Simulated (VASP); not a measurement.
# LuRu3C (Pm-3m) in VASP: single point with LDA

Aim: the single point of LuRu3C with LDA.

Everything below comes from runs of VASP 6.6.1. Logs are shortened: lines on timing, memory, paths and dates and some standing lists are left out, and cuts for length are marked.

## Step 1: The cell of the first run

The structure is cubic, space group Pm-3m (No. 221). Conventional cell: a = 4.102 Å, b = 4.102 Å, c = 4.102 Å, α = 90.00°, β = 90.00°, γ = 90.00°. Lu (site symmetry m-3m) has 12 Ru at 2.90 Å and 8 C at 3.55 Å within 3.8 Å. Within 2.7 Å of Ru (site symmetry 4/mmm) lie 2 C at 2.05 Å. Within 2.7 Å of C (site symmetry m-3m) lie 6 Ru at 2.05 Å.

## Step 2: Single point, LDA

Contents of INCAR:

```
  ALGO = Normal
  EDIFF = 1E-7
  ENCUT = 520
  GGA = CA
  ISIF = 2
  ISMEAR = -1
  LASPH = T
  LCHARG = T
  LELF = T
  LREAL = F
  LVHAR = T
  LWAVE = F
  NBANDS = 44
  NELM = 60
  PREC = Accurate
  SIGMA = 0.15
```

Contents of KPOINTS:

```
k-points
0
Gamma
  6 6 6
```

Contents of POSCAR:

```
LuRu3C
1.0
    4.1024500000      0.0000000000      0.0000000000
    0.0000000000      4.1024500000      0.0000000000
    0.0000000000      0.0000000000      4.1024500000
Lu Ru C
1 3 1
Direct
    0.5000000000      0.5000000000      0.5000000000
    0.5000000000      0.0000000000      0.0000000000
    0.0000000000      0.5000000000      0.0000000000
    0.0000000000      0.0000000000      0.5000000000
    0.0000000000      0.0000000000      0.0000000000
```

Potentials or basis: VASP PAW PBE potentials, release 64 (Lu, Ru_pv, C).

Started as:

```bash
$ cat potpaw_PBE.64/Lu/POTCAR potpaw_PBE.64/Ru_pv/POTCAR potpaw_PBE.64/C/POTCAR > POTCAR
$ mpirun -np 1 vasp_std > vasp.out
```

OUTCAR:

```text
EDIFF = 1E-7
   ENCUT = 520
   GGA = CA
   ISIF = 2
   ISMEAR = -1
   LASPH = T
   LREAL = F
   NELM = 60
   PREC = Accurate

 ion  position               nearest neighbor table
   1  0.500  0.500  0.500-   2 2.90   3 2.90   4 2.90   2 2.90   3 2.90   2 2.90   4 2.90   2 2.90
                             3 2.90   4 2.90   3 2.90   4 2.90
   2  0.500  0.000  0.000-   5 2.05   5 2.05   4 2.90   1 2.90   1 2.90   4 2.90   1 2.90   3 2.90
                             1 2.90   3 2.90   4 2.90   3 2.90   4 2.90   3 2.90
   3  0.000  0.500  0.000-   5 2.05   5 2.05   4 2.90   1 2.90   1 2.90   4 2.90   2 2.90   4 2.90
                             2 2.90   4 2.90   1 2.90   2 2.90   1 2.90   2 2.90
   4  0.000  0.000  0.500-   5 2.05   5 2.05   3 2.90   1 2.90   2 2.90   3 2.90   2 2.90   1 2.90
                             3 2.90   3 2.90   1 2.90   2 2.90   2 2.90   1 2.90
   5  0.000  0.000  0.000-   2 2.05   3 2.05   4 2.05   4 2.05   3 2.05   2 2.05

  LATTYP: Found a simple cubic cell.
 ALAT       =     4.1024500000

  Lattice vectors:

 A1 = (   4.1024500000,   0.0000000000,   0.0000000000)
 A2 = (   0.0000000000,   4.1024500000,   0.0000000000)
 A3 = (   0.0000000000,   0.0000000000,   4.1024500000)

Analysis of symmetry for initial positions (statically):
=====================================================================
 Subroutine PRICEL returns:
 Original cell was already a primitive cell.

 Routine SETGRP: Setting up the symmetry group for a
 simple cubic supercell.

 Subroutine GETGRP returns: Found 48 space group operations
 (whereof 48 operations were pure point group operations)
 out of a pool of 48 trial point group operations.

The static configuration has the point symmetry O_h .

Analysis of symmetry for dynamics (positions and initial velocities):
=====================================================================
 Subroutine PRICEL returns:
 Original cell was already a primitive cell.

 Routine SETGRP: Setting up the symmetry group for a
 simple cubic supercell.

 Subroutine GETGRP returns: Found 48 space group operations
 (whereof 48 operations were pure point group operations)
 out of a pool of 48 trial point group operations.

The dynamic configuration has the point symmetry O_h .

 Subroutine INISYM returns: Found 48 space group operations
 (whereof 48 operations are pure point group operations),
 and found     1 'primitive' translations

----------------------------------------------------------------------------------------

[... 95 lines left out ...]
   EDIFFG = 0.1E-05   stopping-criterion for IOM
   NSW    =      0    number of steps for IOM
   IBRION =     -1    ionic relax: 0-MD 1-quasi-New 2-CG
   NFREE  =      0    steps in history (QN), initial steepest desc. (CG)
   ISIF   =      2    stress and relaxation
   ISYM   =      2    0-nonsym 1-usesym 2-fastsym
   POTIM  = 0.5000    time-step for ionic-motion
   TEBEG  =    0.0;   TEEND  =   0.0 temperature during run
   PSTRESS=    0.0 pullay stress
   NELECT =      71.0000    total number of electrons
   NUPDOWN=      -1.0000    fix difference up-down
   EMIN   =  10.00;   EMAX   =-10.00  energy-range for DOS
   EFERMI =   0.00;   METHOD = LEGACY
   ISMEAR =    -1;   SIGMA  =   0.15  broadening in eV -4-tet -1-fermi 0-gaus
   EFERMI_NEDOS =   21; number of points for ismear=-14 and -15
   IALGO  =     38    algorithm
   IMIX   =      4    mixing-type and parameters
     AMIX     =   0.40;   BMIX     =  1.00
     AMIX_MAG =   1.60;   BMIX_MAG =  1.00
  volume/ion in A,a.u.               =      13.81        93.19
  Fermi-wavevector in a.u.,A,eV,Ry     =   1.652409  3.122601 37.150119  2.730457
  Thomas-Fermi vector in A             =   2.741023
   LORBIT       =      0    0 simple, 1 ext, 2 COOP (PROOUT), +10 PAW based schemes
   GGA     = CA    functional components
   LHFCALC =     F    Hartree Fock is set to
   AEXX    =    0.0000 exact exchange contribution
   IVDW    =     0    specifies the selected vdW correction
   LEPSILON=     F    determine dielectric tensor
   LRPA    =     F    only Hartree local field effects (RPA)
 non-spin polarized calculation
  energy-cutoff  :      520.00
  volume of cell :       69.04
 maximum number of plane-waves:      1881
 NGX is ok and might be reduce to    32
   NGX = 15   NGY = 15   NGZ = 15

 number of electron      71.0000042 magnetization

 Free energy of the ion-electron system (eV)
  ---------------------------------------------------
  ext. energy  EPLUGINS =         0.00000000
  ---------------------------------------------------
  free energy    TOTEN  =       -48.85095584 eV

  energy without entropy =      -48.58057946  energy(sigma->0) =      -48.71576765

 E-fermi :   8.5868     XC(G=0): -13.6447

 val. band max:        8.5811274638   @ k =   0.5000   0.0000   0.0000
 cond. band min:       8.6113326410   @ k =   0.5000   0.5000   0.0000
 fundamental gap:      0.0302051772
 Fermi energy:         8.5868247476

 k-point     1 :       0.0000    0.0000    0.0000
  band No.  band energies     occupation
      1     -45.8396      2.00000
      2     -34.0280      2.00000
      3     -34.0280      2.00000
      4     -34.0280      2.00000
      5     -33.4069      2.00000
      6     -33.4069      2.00000
[... 929 lines left out ...]
     43      15.2799      0.00000
     44      15.2799      0.00000

------------------------ aborting loop because EDIFF is reached ----------------------------------------

  FORCE on cell =-STRESS in cart. coord.  units (eV):
  Direction    XX          YY          ZZ          XY          YZ          ZX
  --------------------------------------------------------------------------------------
  -------------------------------------------------------------------------------------
  Total       -3.3003778     -3.3003778     -3.3003778      0.0000000     -0.0000000     -0.0000000
  in kB      -76.5851117    -76.5851117    -76.5851117      0.0000000     -0.0000000     -0.0000000
  external PRESSURE =     -76.5851117 kB  Pullay stress =       0.0000000 kB

 VOLUME and BASIS-vectors are now :
 -----------------------------------------------------------------------------
  energy-cutoff  :      520.00
  volume of cell :       69.04
      direct lattice vectors                 reciprocal lattice vectors
     4.102450000  0.000000000  0.000000000     0.243756779  0.000000000  0.000000000
     0.000000000  4.102450000  0.000000000     0.000000000  0.243756779  0.000000000
     0.000000000  0.000000000  4.102450000     0.000000000  0.000000000  0.243756779

 POSITION                                       TOTAL-FORCE (eV/Angst)
 -----------------------------------------------------------------------------------
      2.05123      2.05123      2.05123         0.000000      0.000000      0.000000
      2.05123      0.00000      0.00000         0.000000      0.000000      0.000000
      0.00000      2.05123      0.00000         0.000000      0.000000      0.000000
      0.00000      0.00000      2.05123         0.000000      0.000000      0.000000
      0.00000      0.00000      0.00000         0.000000      0.000000      0.000000
 -----------------------------------------------------------------------------------
    total drift:                                0.000000      0.000000     -0.000000

  FREE ENERGIE OF THE ION-ELECTRON SYSTEM (eV)
  ---------------------------------------------------
  free  energy   TOTEN  =       -48.8509558416 eV

  energy  without entropy=      -48.5805794600  energy(sigma->0) =      -48.71576765
```

stdout:

```text
POSCAR found type information on POSCAR LuRuC
 POSCAR found :  3 types and       5 ions
 scaLAPACK will be used
 -----------------------------------------------------------------------------
|                                                                             |
|                                                                             |
|     You enforced a specific xc type in the INCAR file but a different       |
|     I HOPE YOU KNOW WHAT YOU ARE DOING!                                     |
|                                                                             |
 -----------------------------------------------------------------------------

 LDA part: xc-table for (Slater(with rela. corr.)+CA(PZ))
 , standard interpolation
 POSCAR, INCAR and KPOINTS ok, starting setup
 FFT: planning ... GRIDC
 FFT: planning ... GRID_SOFT
 FFT: planning ... GRID
 WAVECAR not read
 entering main loop
```

Run time: 1.8 min. Hardware: 1 thread of AMD EPYC 7R13, shared host; peak memory 0.17 GiB.

What came out:

* Free energy: -48.8510 eV
* Pressure: -7.7 GPa

Caveat: the PAW data sets were made with another functional, which shifts forces and pressure a little; spin-orbit coupling is left out, which moves the levels of the heavy elements.
